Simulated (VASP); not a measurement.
# Li2ZnCl4 (Fd-3m) in VASP: electric field gradients with r2SCAN

Aim: the electric field gradients of Li2ZnCl4 with r2SCAN.

Everything below comes from runs of VASP 6.6.1. Logs are shortened: lines on timing, memory, paths and dates and some standing lists are left out, and cuts for length are marked.

## 1. The cell of the first run

Symmetry: Fd-3m, No. 227, cubic system. The conventional cell has a = 10.346 Å, b = 10.346 Å, c = 10.346 Å, α = 90.00°, β = 90.00°, γ = 90.00°. Li (site symmetry -3m) has 6 Cl at 2.55 Å within 3.4 Å. Zn (site symmetry -43m) has 4 Cl at 2.30 Å within 3.0 Å. Cl (site symmetry 3m) has 1 Zn at 2.30 Å and 3 Li at 2.55 Å within 3.0 Å.

## 2. Electric field gradients, r2SCAN

File POSCAR:

```
Li2ZnCl4
1.0
    0.0000000000      5.1729000000      5.1729000000
    5.1729000000      0.0000000000      5.1729000000
    5.1729000000      5.1729000000      0.0000000000
Li Zn Cl
4 2 8
Direct
    0.1250000000      0.1250000000      0.1250000000
    0.6250000000      0.1250000000      0.1250000000
    0.1250000000      0.1250000000      0.6250000000
    0.1250000000      0.6250000000      0.1250000000
    0.7500000000      0.7500000000      0.7500000000
    0.5000000000      0.5000000000      0.5000000000
    0.8785339308      0.8785339308      0.8785339308
    0.8856017925      0.3714660692      0.3714660692
    0.8785339308      0.8785339308      0.3643982075
    0.3714660692      0.8856017925      0.3714660692
    0.3643982075      0.8785339308      0.8785339308
    0.3714660692      0.3714660692      0.3714660692
    0.8785339308      0.3643982075      0.8785339308
    0.3714660692      0.3714660692      0.8856017925
```

File INCAR.step1:

```
SYSTEM = Li2ZnCl4
PREC     = Accurate       ! precision mode
ENCUT    = 520            ! plane-wave cutoff, eV
ISMEAR   = -1             ! smearing method
SIGMA    = 0.02           ! smearing width, eV
LREAL    = .False.        ! projectors in reciprocal space
LASPH    = .True.         ! aspherical terms in the spheres
NELM     = 100            ! most SCF steps
NBANDS   = 59             ! bands
GGA      = PE             ! functional
ALGO     = Normal         ! electronic algorithm
EDIFF    = 1E-4           ! SCF threshold, eV
LWAVE    = .True.         ! write WAVECAR
LCHARG   = .False.        ! write CHGCAR
```

File INCAR.step2:

```
SYSTEM = Li2ZnCl4
PREC     = Accurate       ! precision mode
ENCUT    = 520            ! plane-wave cutoff, eV
EDIFF    = 1E-8           ! SCF threshold, eV
ISMEAR   = -1             ! smearing method
SIGMA    = 0.02           ! smearing width, eV
LREAL    = .False.        ! projectors in reciprocal space
LASPH    = .True.         ! aspherical terms in the spheres
NELM     = 100            ! most SCF steps
ALGO     = Normal         ! electronic algorithm
ISIF     = 2              ! what is computed and relaxed
LWAVE    = .False.        ! write WAVECAR
LCHARG   = .False.        ! write CHGCAR
METAGGA  = R2SCAN         ! meta-GGA
LMIXTAU  = .True.       
LEFG     = .True.       
NBANDS   = 59             ! bands
ISTART   = 1
```

File KPOINTS:

```
regular mesh
0
Gamma
  5 5 5
  0 0 0
```

Potentials or basis: VASP PAW PBE potentials, release 64 (Li_sv, Zn, Cl).

Run with:

```console
$ cat potpaw_PBE.64/Li_sv/POTCAR potpaw_PBE.64/Zn/POTCAR potpaw_PBE.64/Cl/POTCAR > POTCAR
$ cp INCAR.step1 INCAR
$ mpirun -np 1 vasp_std > vasp.out
$ cp INCAR.step2 INCAR
$ mpirun -np 1 vasp_std > vasp.out
```

OUTCAR:

```text
SYSTEM = Li2ZnCl4
   PREC = Accurate
   ENCUT = 520
   EDIFF = 1E-8
   ISMEAR = -1
   LREAL = .False.
   LASPH = .True.
   NELM = 100
   ISIF = 2
   METAGGA = R2SCAN
   ISTART = 1

 ion  position               nearest neighbor table
   1  0.125  0.125  0.125-   9 2.55  14 2.55  10 2.55  11 2.55  13 2.55   8 2.55
   2  0.625  0.125  0.125-   9 2.55  10 2.55  13 2.55  14 2.55   7 2.55  12 2.55
   3  0.125  0.125  0.625-   8 2.55  10 2.55  11 2.55  13 2.55  12 2.55   7 2.55
   4  0.125  0.625  0.125-   8 2.55   9 2.55  11 2.55  14 2.55  12 2.55   7 2.55
   5  0.750  0.750  0.750-   7 2.30   9 2.30  11 2.30  13 2.30
   6  0.500  0.500  0.500-  12 2.30  10 2.30   8 2.30  14 2.30
   7  0.879  0.879  0.879-   5 2.30   3 2.55   4 2.55   2 2.55
   8  0.886  0.371  0.371-   6 2.30   4 2.55   3 2.55   1 2.55
   9  0.879  0.879  0.364-   5 2.30   4 2.55   2 2.55   1 2.55
  10  0.371  0.886  0.371-   6 2.30   3 2.55   2 2.55   1 2.55
  11  0.364  0.879  0.879-   5 2.30   4 2.55   3 2.55   1 2.55
  12  0.371  0.371  0.371-   6 2.30   3 2.55   4 2.55   2 2.55
  13  0.879  0.364  0.879-   5 2.30   3 2.55   2 2.55   1 2.55
  14  0.371  0.371  0.886-   6 2.30   4 2.55   2 2.55   1 2.55

  LATTYP: Found a face centered cubic cell.
 ALAT       =    10.3458000000

  Lattice vectors:

 A1 = (   0.0000000000,   5.1729000000,   5.1729000000)
 A2 = (   5.1729000000,   0.0000000000,   5.1729000000)
 A3 = (   5.1729000000,   5.1729000000,   0.0000000000)

Analysis of symmetry for initial positions (statically):
=====================================================================
 Subroutine PRICEL returns:
 Original cell was already a primitive cell.

 Routine SETGRP: Setting up the symmetry group for a
 face centered cubic supercell.

 Subroutine GETGRP returns: Found 48 space group operations
 (whereof 24 operations were pure point group operations)
 out of a pool of 48 trial point group operations.

The static configuration has the point symmetry T_d .
 The point group associated with its full space group is O_h .

Analysis of symmetry for dynamics (positions and initial velocities):
=====================================================================
 Subroutine PRICEL returns:
 Original cell was already a primitive cell.

 Routine SETGRP: Setting up the symmetry group for a
 face centered cubic supercell.

 Subroutine GETGRP returns: Found 48 space group operations
 (whereof 24 operations were pure point group operations)
 out of a pool of 48 trial point group operations.

The dynamic configuration has the point symmetry T_d .
 The point group associated with its full space group is O_h .

 Subroutine INISYM returns: Found 48 space group operations
 (whereof 24 operations are pure point group operations),
 and found     1 'primitive' translations

----------------------------------------------------------------------------------------

                                     Primitive cell

  volume of cell :     276.8422

  direct lattice vectors                    reciprocal lattice vectors
     0.000000000  5.172900000  5.172900000    -0.096657581  0.096657581  0.096657581
     5.172900000  0.000000000  5.172900000     0.096657581 -0.096657581  0.096657581
     5.172900000  5.172900000  0.000000000     0.096657581  0.096657581 -0.096657581

  length of vectors
     7.315585337  7.315585337  7.315585337     0.167415841  0.167415841  0.167415841

  position of ions in fractional coordinates (direct lattice)
     0.125000000  0.125000000  0.125000000
     0.625000000  0.125000000  0.125000000
     0.125000000  0.125000000  0.625000000
     0.125000000  0.625000000  0.125000000
     0.750000000  0.750000000  0.750000000
     0.500000000  0.500000000  0.500000000
     0.878533931  0.878533931  0.878533931
     0.885601792  0.371466069  0.371466069
     0.878533931  0.878533931  0.364398208
     0.371466069  0.885601792  0.371466069
     0.364398208  0.878533931  0.878533931
     0.371466069  0.371466069  0.371466069
     0.878533931  0.364398208  0.878533931
[... 96 lines left out ...]
  volume/ion in A,a.u.               =      19.77       133.44
  Fermi-wavevector in a.u.,A,eV,Ry     =   1.133949  2.142852 17.494907  1.285839
  Thomas-Fermi vector in A             =   2.270652
   LORBIT       =      0    0 simple, 1 ext, 2 COOP (PROOUT), +10 PAW based schemes
   METAGGA = R2SCAN    functional components
   LHFCALC =     F    Hartree Fock is set to
   AEXX    =    0.0000 exact exchange contribution
   IVDW    =     0    specifies the selected vdW correction
   LEPSILON=     F    determine dielectric tensor
   LRPA    =     F    only Hartree local field effects (RPA)
 non-spin polarized calculation
  energy-cutoff  :      520.00
  volume of cell :      276.84
 maximum number of plane-waves:      7492
 NGX is ok and might be reduce to    54
   NGX = 27   NGY = 27   NGZ = 27

 number of electron      92.0000046 magnetization

 Free energy of the ion-electron system (eV)
  ---------------------------------------------------
  ext. energy  EPLUGINS =         0.00000000
  ---------------------------------------------------
  free energy    TOTEN  =      -100.55569720 eV

  energy without entropy =     -100.55569720  energy(sigma->0) =     -100.55569720

 E-fermi :   0.1186     XC(G=0):  -9.1821

 val. band max:       -0.3382153342   @ k =   0.0000   0.0000   0.0000
 cond. band min:       4.5421607236   @ k =   0.0000   0.0000   0.0000
 fundamental gap:      4.8803760578
 Fermi energy:         0.1185717678

 k-point     1 :       0.0000    0.0000    0.0000
  band No.  band energies     occupation
      1     -45.1789      2.00000
      2     -45.1774      2.00000
      3     -45.1774      2.00000
      4     -45.1773      2.00000
      5     -14.6353      2.00000
      6     -14.1282      2.00000
[... 599 lines left out ...]
     57       9.7632      0.00000
     58      10.0237      0.00000
 [bands above 58 left out]

------------------------ aborting loop because EDIFF is reached ----------------------------------------

  FORCE on cell =-STRESS in cart. coord.  units (eV):
  Direction    XX          YY          ZZ          XY          YZ          ZX
  --------------------------------------------------------------------------------------
  -------------------------------------------------------------------------------------
  Total       -1.3538256     -1.3538256     -1.3538256      0.0000000     -0.0000000     -0.0000000
  in kB       -7.8350374     -7.8350374     -7.8350374      0.0000000     -0.0000000     -0.0000000
  external PRESSURE =      -7.8350374 kB  Pullay stress =       0.0000000 kB

 VOLUME and BASIS-vectors are now :
 -----------------------------------------------------------------------------
  energy-cutoff  :      520.00
  volume of cell :      276.84
      direct lattice vectors                 reciprocal lattice vectors
     0.000000000  5.172900000  5.172900000    -0.096657581  0.096657581  0.096657581
     5.172900000  0.000000000  5.172900000     0.096657581 -0.096657581  0.096657581
     5.172900000  5.172900000  0.000000000     0.096657581  0.096657581 -0.096657581

 POSITION                                       TOTAL-FORCE (eV/Angst)
 -----------------------------------------------------------------------------------
      1.29323      1.29323      1.29323        -0.000000     -0.000000     -0.000000
      1.29323      3.87967      3.87967        -0.000000     -0.000000     -0.000000
      3.87967      3.87967      1.29323        -0.000000     -0.000000     -0.000000
      3.87967      1.29323      3.87967        -0.000000     -0.000000     -0.000000
      7.75935      7.75935      7.75935        -0.000000     -0.000000     -0.000000
      5.17290      5.17290      5.17290        -0.000000     -0.000000     -0.000000
      9.08914      9.08914      9.08914        -0.062177     -0.062177     -0.062177
      3.84311      6.50269      6.50269         0.062177     -0.062177     -0.062177
      6.42956      6.42956      9.08914         0.062177      0.062177     -0.062177
      6.50269      3.84311      6.50269        -0.062177      0.062177     -0.062177
      9.08914      6.42956      6.42956        -0.062177      0.062177      0.062177
      3.84311      3.84311      3.84311         0.062177      0.062177      0.062177
      6.42956      9.08914      6.42956         0.062177     -0.062177      0.062177
      6.50269      6.50269      3.84311        -0.062177     -0.062177      0.062177
 -----------------------------------------------------------------------------------
    total drift:                                0.000000      0.000000     -0.000000

  FREE ENERGIE OF THE ION-ELECTRON SYSTEM (eV)
  ---------------------------------------------------
  free  energy   TOTEN  =      -100.5556972039 eV

  energy  without entropy=     -100.5556972039  energy(sigma->0) =     -100.55569720

 Electric field gradients (V/A^2)
---------------------------------------------------------------------
 ion       V_xx      V_yy      V_zz      V_xy      V_xz      V_yz
---------------------------------------------------------------------
   1       0.000     0.000     0.000     0.239     0.239     0.239
   2       0.000    -0.000    -0.000    -0.239    -0.239     0.238
   3      -0.000    -0.000     0.000     0.238    -0.239    -0.239
   4      -0.000     0.000    -0.000    -0.239     0.238    -0.239
   5      -0.000     0.000    -0.000    -0.002    -0.002    -0.002
   6      -0.000     0.000    -0.000    -0.002    -0.002    -0.002
   7      -0.000    -0.000     0.000    56.896    56.896    56.896
   8       0.000    -0.000    -0.000   -56.895   -56.895    56.896
   9      -0.000    -0.000     0.000    56.896   -56.895   -56.895
  10      -0.000     0.000    -0.000   -56.895    56.896   -56.895
  11       0.000    -0.000    -0.000   -56.895   -56.895    56.896
  12      -0.000     0.000     0.000    56.896    56.896    56.896
  13      -0.000     0.000    -0.000   -56.895    56.896   -56.895
  14      -0.000    -0.000     0.000    56.896   -56.895   -56.895
---------------------------------------------------------------------

 Electric field gradients after diagonalization (V/A^2)
 (convention: |V_zz| > |V_xx| > |V_yy|)
----------------------------------------------------------------------
 ion       V_xx      V_yy      V_zz     asymmetry (V_yy - V_xx)/ V_zz
----------------------------------------------------------------------
   1      -0.239    -0.239     0.477       0.000
   2      -0.240    -0.238     0.478       0.003
   3      -0.240    -0.238     0.478       0.003
   4      -0.240    -0.238     0.478       0.003
   5       0.002     0.002    -0.003       0.000
   6       0.002     0.002    -0.003       0.000
   7     -56.896   -56.896   113.791       0.000
   8     -56.896   -56.894   113.790       0.000
   9     -56.896   -56.894   113.790       0.000
  10     -56.896   -56.894   113.790       0.000
  11     -56.896   -56.894   113.790       0.000
  12     -56.896   -56.896   113.791       0.000
  13     -56.896   -56.894   113.790       0.000
  14     -56.896   -56.894   113.790       0.000
----------------------------------------------------------------------

           NMR quadrupolar parameters

 Cq : quadrupolar parameter    Cq=e*Q*V_zz/h
 eta: asymmetry parameters     (V_yy - V_xx)/ V_zz
 Q  : nuclear electric quadrupole moment in mb (millibarn)
----------------------------------------------------------------------
 ion       Cq(MHz)       eta       Q (mb)
----------------------------------------------------------------------
   1       0.001       0.000       1.000
   2       0.001       0.003       1.000
   3       0.001       0.003       1.000
   4       0.001       0.003       1.000
   5      -0.000       0.000       1.000
   6      -0.000       0.000       1.000
   7       0.275       0.000       1.000
   8       0.275       0.000       1.000
   9       0.275       0.000       1.000
  10       0.275       0.000       1.000
  11       0.275       0.000       1.000
  12       0.275       0.000       1.000
  13       0.275       0.000       1.000
  14       0.275       0.000       1.000
----------------------------------------------------------------------
```

It took 22 min on 1 thread of Intel Xeon Platinum 8375C at 2.90GHz (Ice Lake), shared host; peak memory 0.49 GiB.

What came out:

```yaml
Free_energy: -100.5557 eV
Largest_force: 0.108 eV/Å
Band_gap_on_the_k_mesh: 4.88 eV
Largest_electric_field_gradient_by_atom: Li +0.5; Zn -0.0; Cl +113.8 V/Å²
```

Forces in eV/Å, atoms in the order of the input:
```
Li   0.000  0.000  0.000
Li   0.000  0.000  0.000
Li   0.000  0.000  0.000
Li   0.000  0.000  0.000
Zn   0.000  0.000  0.000
Zn   0.000  0.000  0.000
Cl  -0.062 -0.062 -0.062
Cl   0.062 -0.062 -0.062
Cl   0.062  0.062 -0.062
Cl  -0.062  0.062 -0.062
Cl  -0.062  0.062  0.062
Cl   0.062  0.062  0.062
Cl   0.062 -0.062  0.062
Cl  -0.062 -0.062  0.062
```

Levels at points of the mesh, in eV from the valence-band top:
```
           k point  band 42  band 43  band 44  band 45  band 46  band 47  band 48  band 49  band 50  band 51
(0.00, 0.00, 0.00)    -0.21    -0.21     0.00     0.00     0.00     4.88     5.03     7.37     7.37     7.37
```

Electric field gradients, principal values (V/Å²):
```
 atom    least   middle  greatest (by size)
 1 Li   -0.239   -0.239               0.477
 2 Li   -0.238   -0.240               0.478
 3 Li   -0.238   -0.240               0.478
 4 Li   -0.238   -0.240               0.478
 5 Zn    0.002    0.002              -0.003
 6 Zn    0.002    0.002              -0.003
 7 Cl  -56.896  -56.896             113.791
 8 Cl  -56.894  -56.896             113.790
 9 Cl  -56.894  -56.896             113.790
10 Cl  -56.894  -56.896             113.790
11 Cl  -56.894  -56.896             113.790
12 Cl  -56.896  -56.896             113.791
13 Cl  -56.894  -56.896             113.790
14 Cl  -56.894  -56.896             113.790
```

Caveat: the cutoff is under 1.25 times the usual one of these potentials, so pressure, stress and relaxed cells hold a basis-set (Pulay) error; without QUAD_EFG the Cq values of the log hold for a quadrupole moment of 1 mb, not for the nuclei; the PAW data sets were made with another functional, which shifts forces and pressure a little; an odd mesh through Γ misses points on the zone boundary, where band edges can lie.
